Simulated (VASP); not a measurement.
## SrHfO3: lattice, stiffness and zone-centre modes

What lattice, stiffness and vibrations does SrHfO3 have at one level of theory? The starting structure is a measured crystal structure from the Crystallography Open Database. All runs use PBEsol.

Method: Kohn-Sham DFT with plane waves and PAW; PBEsol, in VASP 6.6.1.

### 1. Set-up

It takes space group Pm-3m (No. 221, cubic). The conventional cell has a = 4.114 Å, b = 4.114 Å, c = 4.114 Å, α = 90.00°, β = 90.00°, γ = 90.00°. Hf has 6 O at 2.06 Å nearest. Nearest to Sr lie 12 O at 2.91 Å. O has 2 Hf at 2.06 Å and 4 Sr at 2.91 Å nearest. Farther neighbours and most contacts between anions are not listed.

### 2. Relaxation

This run starts from the cell of an earlier relaxation, which isn't shown; the restart sets up the plane waves anew.

Input file INCAR:

```
SYSTEM = SrHfO3
PREC = Accurate
ENCUT = 560
EDIFF = 1E-07
NELM = 100
ISMEAR = 0
SIGMA = 0.03
LREAL = .FALSE.
ALGO = Normal
GGA = PS
NBANDS = 25
LASPH = .TRUE.
LORBIT = 11
LWAVE = .FALSE.
LCHARG = .FALSE.
KPAR = 8
IBRION = 2
NSW = 50
ISIF = 3
EDIFFG = -0.002
```

Input file POSCAR:

```
SrHfO3
1.0
    4.0953894637      0.0000000000      0.0000000000
    0.0000000000      4.0953894637      0.0000000000
    0.0000000000      0.0000000000      4.0953894637
Hf Sr O
1 1 3
Direct
    0.0000000000      0.0000000000      0.0000000000
    0.5000000000      0.5000000000      0.5000000000
    0.0000000000      0.0000000000      0.5000000000
    0.0000000000      0.5000000000      0.0000000000
    0.5000000000      0.0000000000      0.0000000000
```

Input file KPOINTS:

```
Automatic mesh
0
Gamma
6 6 6
0 0 0
```

PAW data sets: Hf_pv, Sr_sv and O (PBE family, release 64).

Command:

```sh
mpirun -np 8 vasp_std
```

The log of the run:

```text
[banner, memory and clock lines left out]
running    8 mpi-ranks, on    1 nodes
 distrk:  each k-point on    1 cores,    8 groups
 distr:  one band on    1 cores,    1 groups

 POSCAR found type information on POSCAR HfSrO
 POSCAR found :  3 types and       5 ions
|                                                                             |
|           W    W    AA    RRRRR   N    N  II  N    N   GGGG   !!!           |
|           W    W   A  A   R    R  NN   N  II  NN   N  G    G  !!!           |
|           W    W  A    A  R    R  N N  N  II  N N  N  G       !!!           |
|           W WW W  AAAAAA  RRRRR   N  N N  II  N  N N  G  GGG   !            |
|           WW  WW  A    A  R   R   N   NN  II  N   NN  G    G                |
|           W    W  A    A  R    R  N    N  II  N    N   GGGG   !!!           |
|                                                                             |
|     For optimal performance we recommend to set                             |
|       NCORE = 2 up to number-of-cores-per-socket                            |
|     NCORE specifies how many cores store one orbital (NPAR=cpu/NCORE).      |
|     This setting can greatly improve the performance of VASP for DFT.       |
|     The default, NCORE=1 might be grossly inefficient on modern             |
|     multi-core architectures or massively parallel machines. Do your        |
|     Unfortunately you need to use the default for GW and RPA                |
|     calculations (for HF NCORE is supported but not extensively tested      |
|     yet).                                                                   |
|                                                                             |

|                                                                             |
|               ----> ADVICE to this user running VASP <----                  |
|                                                                             |
|     You enforced a specific xc type in the INCAR file but a different       |
|     [... a line on the potential file left out ...]
|     I HOPE YOU KNOW WHAT YOU ARE DOING!                                     |
|                                                                             |

 LDA part: xc-table for (Slater+PW92), standard interpolation
 POSCAR, INCAR and KPOINTS ok, starting setup
 FFT: planning ... GRIDC
 FFT: planning ... GRID_SOFT
 FFT: planning ... GRID
 WAVECAR not read
 entering main loop
       N       E                     dE             d eps       ncg     rms          rms(c)
DAV:   1     0.228108710103E+03    0.22811E+03   -0.22004E+04  1000   0.156E+03
DAV:   2    -0.382434944357E+02   -0.26635E+03   -0.25947E+03  1296   0.357E+02
DAV:   3    -0.509657360234E+02   -0.12722E+02   -0.12679E+02  1438   0.740E+01
DAV:   4    -0.512592770183E+02   -0.29354E+00   -0.29313E+00  1517   0.824E+00
DAV:   5    -0.512625666573E+02   -0.32896E-02   -0.32894E-02  1329   0.778E-01    0.692E+01
DAV:   6    -0.453201329415E+02    0.59424E+01   -0.31342E+01  1141   0.314E+01    0.581E+01
DAV:   7    -0.451675104236E+02    0.15262E+00   -0.18304E+00  1266   0.885E+00    0.322E+01
DAV:   8    -0.451335460806E+02    0.33964E-01   -0.16824E-01  1380   0.361E+00    0.472E+00
DAV:   9    -0.451268783250E+02    0.66678E-02   -0.52147E-02  1294   0.147E+00    0.206E+00
DAV:  10    -0.451265300670E+02    0.34826E-03   -0.61407E-03  1329   0.497E-01    0.119E-01
DAV:  11    -0.451265243043E+02    0.57627E-05   -0.44855E-04  1274   0.143E-01    0.222E-01
DAV:  12    -0.451265323718E+02   -0.80675E-05   -0.12080E-04  1481   0.771E-02    0.777E-02
DAV:  13    -0.451265342910E+02   -0.19191E-05   -0.14701E-05  1336   0.221E-02    0.201E-02
DAV:  14    -0.451265333738E+02    0.91711E-06   -0.33041E-06  1255   0.131E-02    0.276E-02
DAV:  15    -0.451265330514E+02    0.32240E-06   -0.68509E-07  1242   0.503E-03    0.517E-03
DAV:  16    -0.451265330754E+02   -0.23913E-07   -0.54913E-08   799   0.170E-03
   1 F= -.45126533E+02 E0= -.45126533E+02  d E =-.451265E+02
 curvature:   0.00 expect dE= 0.000E+00 dE for cont linesearch  0.000E+00
 trial: gam= 0.00000 g(F)=  0.000E+00 g(S)=  0.221E-07 ort = 0.000E+00 (trialstep = 0.100E+01)
 search vector abs. value=  0.222E-07
 reached required accuracy - stopping structural energy minimisation
```

Run time: 7.2 s. Hardware: 8 MPI ranks of Intel Xeon 6975P-C (Granite Rapids), shared host; peak memory 1.7 GiB.

The logs omit lines about the potential files and the build; timing stands in the text.

OUTCAR, selected parts (step 2):

```text
ion  position               nearest neighbor table
   1  0.000  0.000  0.000-   3 2.05   4 2.05   5 2.05   3 2.05   4 2.05   5 2.05   2 3.55   2 3.55
                             2 3.55   2 3.55   2 3.55   2 3.55   2 3.55   2 3.55
   2  0.500  0.500  0.500-   3 2.90   4 2.90   5 2.90   4 2.90   5 2.90   3 2.90   5 2.90   5 2.90
                             3 2.90   4 2.90   4 2.90   3 2.90   1 3.55   1 3.55   1 3.55   1 3.55
   3  0.000  0.000  0.500-   1 2.05   1 2.05   2 2.90   2 2.90   2 2.90   2 2.90
   4  0.000  0.500  0.000-   1 2.05   1 2.05   2 2.90   2 2.90   2 2.90   2 2.90
   5  0.500  0.000  0.000-   1 2.05   1 2.05   2 2.90   2 2.90   2 2.90   2 2.90

  LATTYP: Found a simple cubic cell.
 ALAT       =     4.0953894637

 Subroutine GETGRP returns: Found 48 space group operations
 (whereof 48 operations were pure point group operations)

The static configuration has the point symmetry O_h .

 Found     20 irreducible k-points:

   k-points           NKPTS =     20   k-points in BZ     NKDIM =     20   number of bands    NBANDS=     25

   dimension x,y,z NGX =    32 NGY =   32 NGZ =   32
   dimension x,y,z NGXF=    64 NGYF=   64 NGZF=   64

   ENCUT  =  560.0 eV  41.16 Ry    6.42 a.u.   7.90  7.90  7.90*2*pi/ulx,y,z

   NELECT =      38.0000    total number of electrons

 k-points in reciprocal lattice and weights: Automatic mesh
   0.00000000  0.00000000  0.00000000       0.005
   0.16666667  0.00000000  0.00000000       0.028
   0.33333333  0.00000000  0.00000000       0.028
   0.50000000  0.00000000  0.00000000       0.014
   0.16666667  0.16666667  0.00000000       0.056
   0.33333333  0.16666667  0.00000000       0.111
   0.50000000  0.16666667  0.00000000       0.056
   0.33333333  0.33333333  0.00000000       0.056
   0.50000000  0.33333333  0.00000000       0.056
[...]
0.50000000  0.50000000  0.33333333       0.028
   0.50000000  0.50000000  0.50000000       0.005

 average (electrostatic) potential at core
       1 -37.2654       2 -36.5727       3 -70.7445       4 -70.7445       5 -70.7445

 E-fermi :   2.5119

 k-point     1 :       0.0000    0.0000    0.0000
  band No.  band energies     occupation
    ...
     15       1.3414      2.00000
     16       1.3414      2.00000
     17       2.0968      2.00000
     18       2.0968      2.00000
     19       2.0968      2.00000
     20       6.0675      0.00000
     21       6.0675      0.00000
     22       6.0675      0.00000
     23       6.9920      0.00000
     24       7.3282      0.00000
    ...

 k-point     2 :       0.1667    0.0000    0.0000
  band No.  band energies     occupation
    ...
     15       1.0677      2.00000
     16       1.1446      2.00000
     17       1.2788      2.00000
     18       2.0168      2.00000
     19       2.0168      2.00000
     20       6.1893      0.00000
     21       6.7360      0.00000
     22       6.7360      0.00000
     23       7.5592      0.00000
     24       7.7414      0.00000
    ...

 k-point     3 :       0.3333    0.0000    0.0000
  band No.  band energies     occupation
    ...
     15       0.5785      2.00000
     16       0.5785      2.00000
     17       0.7993      2.00000
     18       1.9294      2.00000
     19       1.9294      2.00000
     20       6.4789      0.00000
     21       8.1229      0.00000
     22       8.1229      0.00000
     23       8.4132      0.00000
     24       8.5788      0.00000
    ...

  Total        0.0008730      0.0008730      0.0008730     -0.0000000     -0.0000000      0.0000000
  in kB        0.0203640      0.0203640      0.0203640     -0.0000000     -0.0000000      0.0000000
  external PRESSURE =       0.0203640 kB  Pullay stress =       0.0000000 kB

  energy-cutoff  :      560.00
  volume of cell :       68.69
      direct lattice vectors                 reciprocal lattice vectors
     4.095389464  0.000000000  0.000000000     0.244177021  0.000000000  0.000000000
     0.000000000  4.095389464  0.000000000     0.000000000  0.244177021  0.000000000
     0.000000000  0.000000000  4.095389464     0.000000000  0.000000000  0.244177021

 POSITION                                       TOTAL-FORCE (eV/Angst)
 -----------------------------------------------------------------------------------
      0.00000      0.00000      0.00000         0.000000      0.000000      0.000000
      2.04769      2.04769      2.04769         0.000000      0.000000      0.000000
      0.00000      0.00000      2.04769         0.000000      0.000000      0.000000
      0.00000      2.04769      0.00000         0.000000      0.000000      0.000000
      2.04769      0.00000      0.00000         0.000000      0.000000      0.000000
 -----------------------------------------------------------------------------------
    total drift:                                0.000000      0.000000     -0.000000

  FREE ENERGIE OF THE ION-ELECTRON SYSTEM (eV)
  ---------------------------------------------------
  free  energy   TOTEN  =       -45.1265330754 eV

  energy  without entropy=      -45.1265330754  energy(sigma->0) =      -45.12653308

 reached required accuracy - stopping structural energy minimisation

 total charge
# of ion       s       p       d       tot
------------------------------------------
    1        0.360   6.819   1.618   8.797
    2        1.993   5.742   0.167   7.902
    3        1.553   3.494   0.000   5.047
    4        1.553   3.494   0.000   5.047
    5        1.553   3.494   0.000   5.047
--------------------------------------------------
tot          7.011  23.044   1.785  31.840

[... 3 further parts left out ...]
```

CONTCAR:

```
SrHfO3
   1.00000000000000
     4.0953894637000001    0.0000000000000000    0.0000000000000000
     0.0000000000000000    4.0953894637000001    0.0000000000000000
     0.0000000000000000    0.0000000000000000    4.0953894637000001
  Hf              Sr              O
     1     1     3
Direct
     0.0000000000000000    0.0000000000000000    0.0000000000000000
     0.5000000000000000    0.5000000000000000    0.5000000000000000
     0.0000000000000000    0.0000000000000000    0.5000000000000000
     0.0000000000000000    0.5000000000000000    0.0000000000000000
     0.5000000000000000    0.0000000000000000    0.0000000000000000
```

The PAW data sets were made with PBE, which is usual practice but a small mismatch for other functionals. The run keeps the 48 symmetry operations of its start, so it cannot find a distortion of lower symmetry.

The relaxed cell holds 13.738 Å³ an atom, with a = 4.095 Å (-0.4 % against the database cell). Pressures at 0.985 and 1.015 times this volume, from two more relaxations that aren't shown, give a bulk modulus of 176.4 GPa.

### 3. Elastic constants

Input file INCAR:

```
SYSTEM = SrHfO3
PREC = Accurate
ENCUT = 800
EDIFF = 1E-08
NELM = 100
ISMEAR = 0
SIGMA = 0.03
LREAL = .FALSE.
ALGO = Normal
GGA = PS
NBANDS = 25
LASPH = .TRUE.
LORBIT = 11
LWAVE = .FALSE.
LCHARG = .FALSE.
KPAR = 8
IBRION = 6
NFREE = 2
POTIM = 0.015
ISIF = 3
NSW = 1
```

POSCAR is that of step 2.

KPOINTS is that of step 2.

Command:

```sh
mpirun -np 8 vasp_std
```

The log of the run:

```text
[banner, memory and clock lines left out]
running    8 mpi-ranks, on    1 nodes
[...]
[... a notice as in an earlier step ...]

 [... a notice as in an earlier step ...]

 LDA part: xc-table for (Slater+PW92), standard interpolation
 POSCAR, INCAR and KPOINTS ok, starting setup
[...]
entering main loop
       N       E                     dE             d eps       ncg     rms          rms(c)
DAV:   1     0.277169164730E+03    0.27717E+03   -0.26726E+04  1000   0.207E+03
DAV:   2    -0.359854849153E+02   -0.31315E+03   -0.30473E+03  1277   0.412E+02
DAV:   3    -0.508423497743E+02   -0.14857E+02   -0.14803E+02  1454   0.828E+01
DAV:   4    -0.512723558560E+02   -0.43001E+00   -0.42961E+00  1532   0.950E+00
[...]
DAV:  16    -0.451415419369E+02   -0.23117E-07   -0.63855E-08  1313   0.178E-03    0.950E-04
DAV:  17    -0.451415418801E+02    0.56746E-07   -0.69281E-09   848   0.583E-04    0.546E-04
DAV:  18    -0.451415418847E+02   -0.46202E-08   -0.88072E-10   686   0.191E-04
[...]
2 F= -.45124535E+02 E0= -.45124535E+02  d E =-.355549E-20
   3 F= -.45122131E+02 E0= -.45122131E+02  d E =-.133144E-24
   4 F= -.45124535E+02 E0= -.45124535E+02  d E =-.668063E-16
   5 F= -.45122131E+02 E0= -.45122131E+02  d E =-.137735E-24
   6 F= -.45124535E+02 E0= -.45124535E+02  d E =-.111458E-16
   7 F= -.45122131E+02 E0= -.45122131E+02  d E =-.137785E-24
   8 F= -.45137481E+02 E0= -.45137481E+02  d E =-.901714E-35
   9 F= -.45137481E+02 E0= -.45137481E+02  d E =-.547523E-15
  10 F= -.45137481E+02 E0= -.45137481E+02  d E =-.921969E-35
  11 F= -.45137481E+02 E0= -.45137481E+02  d E =-.516210E-15
  12 F= -.45137481E+02 E0= -.45137481E+02  d E =-.967341E-35
  13 F= -.45137481E+02 E0= -.45137481E+02  d E =-.500395E-15
  14 F= -.45140082E+02 E0= -.45140082E+02  d E =-.104340E-11
  15 F= -.45140082E+02 E0= -.45140082E+02  d E =-.105003E-11
  16 F= -.45141358E+02 E0= -.45141358E+02  d E =-.103996E-11
  17 F= -.45141358E+02 E0= -.45141358E+02  d E =-.104001E-11
  18 F= -.45141330E+02 E0= -.45141330E+02  d E =-.105423E-11
  19 F= -.45141330E+02 E0= -.45141330E+02  d E =-.105426E-11
  20 F= -.45139427E+02 E0= -.45139427E+02  d E =-.118499E-11
  21 F= -.45139427E+02 E0= -.45139427E+02  d E =-.118388E-11
 Finite differences progress:
  Degree of freedom:  10/ 10
  Displacement:        2/  2
  Total:              20/ 20
```

Run time: 5.2 min. Hardware: 8 MPI ranks; peak memory 4.8 GiB.

OUTCAR, selected parts (step 3):

```text
  Total        0.0167194      0.0167194      0.0365472      0.0000000      0.0000000      0.0000000
  in kB        0.3899822      0.3899822      0.8524701      0.0000000      0.0000000      0.0000000
  external PRESSURE =       0.5441448 kB  Pullay stress =       0.0000000 kB

 POSITION                                       TOTAL-FORCE (eV/Angst)
 -----------------------------------------------------------------------------------
      0.00000      0.00000      0.00000        -0.000000      0.000000     -0.147565
      2.04769      2.04769      2.04769        -0.000000      0.000000     -0.016424
      0.00000      0.00000      2.03269        -0.000000      0.000000      0.282125
      0.00000      2.04769      0.00000         0.000000      0.000000     -0.059068
      2.04769      0.00000      0.00000         0.000000      0.000000     -0.059068
 -----------------------------------------------------------------------------------
    total drift:                               -0.000001      0.000000      0.000056

  FREE ENERGIE OF THE ION-ELECTRON SYSTEM (eV)
  ---------------------------------------------------
  free  energy   TOTEN  =       -45.1394266624 eV

  energy  without entropy=      -45.1394266624  energy(sigma->0) =      -45.13942666

[... 1 part as in an earlier step ...]

[... 2 further parts left out ...]
[key lines of the parts left out:]
E-fermi :   2.5073
```

The last energy, forces and stress in OUTCAR belong to the last displaced cell, not to that of POSCAR.

The elastic tensor has C11 = 377.3, C12 = 77.0, C44 = 84.6 GPa; its Hill averages are a bulk modulus of 177.1 and a shear modulus of 106.7 GPa.

### 4. Modes of the relaxed cell

Input file INCAR:

```
SYSTEM = SrHfO3
PREC = Accurate
ENCUT = 560
EDIFF = 1E-08
NELM = 100
ISMEAR = 0
SIGMA = 0.03
LREAL = .FALSE.
ALGO = Normal
GGA = PS
NBANDS = 25
LASPH = .TRUE.
LORBIT = 11
LWAVE = .FALSE.
LCHARG = .FALSE.
KPAR = 8
IBRION = 8
LEPSILON = .TRUE.
LPEAD = .TRUE.
ISIF = 2
```

POSCAR is that of step 3.

Input file KPOINTS:

```
Automatic mesh
0
Gamma
8 8 8
0 0 0
```

Command:

```sh
mpirun -np 8 vasp_std
```

The log of the run:

```text
[... set-up lines as in an earlier step ...]
 entering main loop
       N       E                     dE             d eps       ncg     rms          rms(c)
DAV:   1     0.226968387186E+03    0.22697E+03   -0.22024E+04  1750   0.157E+03
DAV:   2    -0.383259563686E+02   -0.26529E+03   -0.25888E+03  2175   0.356E+02
DAV:   3    -0.510117739931E+02   -0.12686E+02   -0.12643E+02  2701   0.736E+01
DAV:   4    -0.512599200586E+02   -0.24815E+00   -0.24787E+00  2559   0.783E+00
[...]
DAV:  16    -0.451269199860E+02   -0.20807E-07   -0.63079E-08  2347   0.177E-03    0.954E-04
DAV:  17    -0.451269199345E+02    0.51571E-07   -0.78045E-09  1425   0.602E-04    0.451E-04
DAV:  18    -0.451269199375E+02   -0.30291E-08   -0.11010E-09  1198   0.212E-04
   1 F= -.45126920E+02 E0= -.45126920E+02  d E =-.481853E-13
 Linear response reoptimize wavefunctions to high precision
DAV:   1    -0.451269199367E+02    0.75215E-09   -0.36599E-10  1198   0.109E-04
DAV:   2    -0.451269199367E+02   -0.11823E-10   -0.13162E-10  1141   0.514E-05
 Linear response to external field (no local field effect), progress :
[...]
RMM:  14    -0.367489036780E+00    0.24757E-08   -0.95828E-08 13682   0.163E-04    0.207E-06
 first order change of Fermi-energy   0.20569E-04
 force on displaced ion       3 direction 1 :  -1.896   0.000   0.000
 Born effective charge ion    3 direction 1 :  -1.862   0.000   0.000
 Linear response progress:
  Degree of freedom:   4/  4
       N       E                     dE             d eps       ncg     rms          rms(c)
RMM:   1    -0.380267036157E+00   -0.38027E+00    0.33756E-01  7184   0.297E+00
RMM:   2    -0.372447929265E+00    0.78191E-02   -0.29202E-02  6241   0.513E-01    0.134E+00
RMM:   3    -0.374114199085E+00   -0.16663E-02   -0.31582E-03  6052   0.210E-01    0.693E-01
RMM:   4    -0.376052965042E+00   -0.19388E-02   -0.92463E-04  6144   0.137E-01    0.116E-01
[...]
RMM:  12    -0.376254715333E+00   -0.87890E-07   -0.11873E-08  8294   0.178E-04    0.175E-05
RMM:  13    -0.376254729209E+00   -0.13876E-07   -0.38118E-08  8372   0.161E-04    0.310E-06
RMM:  14    -0.376254732504E+00   -0.32950E-08   -0.61912E-08  7844   0.155E-04    0.178E-06
 first order change of Fermi-energy  -0.59222E-03
 force on displaced ion       3 direction 3 :  -0.000   0.000 -18.862
 Born effective charge ion    3 direction 3 :   0.000   0.000  -4.581
 Born effective charges drift removed
 Linear response finished
```

The job ended after 4.4 min (8 MPI ranks; peak memory 6.7 GiB; 27 min of CPU time).

OUTCAR, selected parts (step 4):

```text
  Total        0.0009240      0.0009240      0.0009240     -0.0000000      0.0000000     -0.0000000
  in kB        0.0215521      0.0215521      0.0215521     -0.0000000      0.0000000     -0.0000000
  external PRESSURE =       0.0215521 kB  Pullay stress =       0.0000000 kB

 MACROSCOPIC STATIC DIELECTRIC TENSOR (including local field effects in DFT)
 ------------------------------------------------------
           4.429286     0.000000     0.000000
           0.000000     4.429286     0.000000
          -0.000000     0.000000     4.429286
 ------------------------------------------------------

 MACROSCOPIC STATIC DIELECTRIC TENSOR IONIC CONTRIBUTION
 ------------------------------------------------------
           5.306585     0.000000    -0.000000
          -0.000000     5.306585     0.000000
          -0.000000     0.000000     5.306585
 ------------------------------------------------------

[... 2 parts as in an earlier step ...]

[... 1 further part left out ...]
```

The zone-centre modes at 13.738 Å³ an atom are T1u (3) 597.6, T1u (2) 188.7, T2u 135.0, T1u (1) -32.1 cm⁻¹.

(Continued in part 2 of 2.)

[Lines on the potential files, build, host, timing and source positions are cut from VASP's logs without a mark.]

[Logs are printed without paths, hosts, clocks, repeated set-up lines and the standing remarks that a program may print on its own settings, such as how far it seeks lower states.]

[Hosts, paths, dates, database ids (printed as entryN), source tags and the programs' standing remarks are cut or masked in the printed files.]
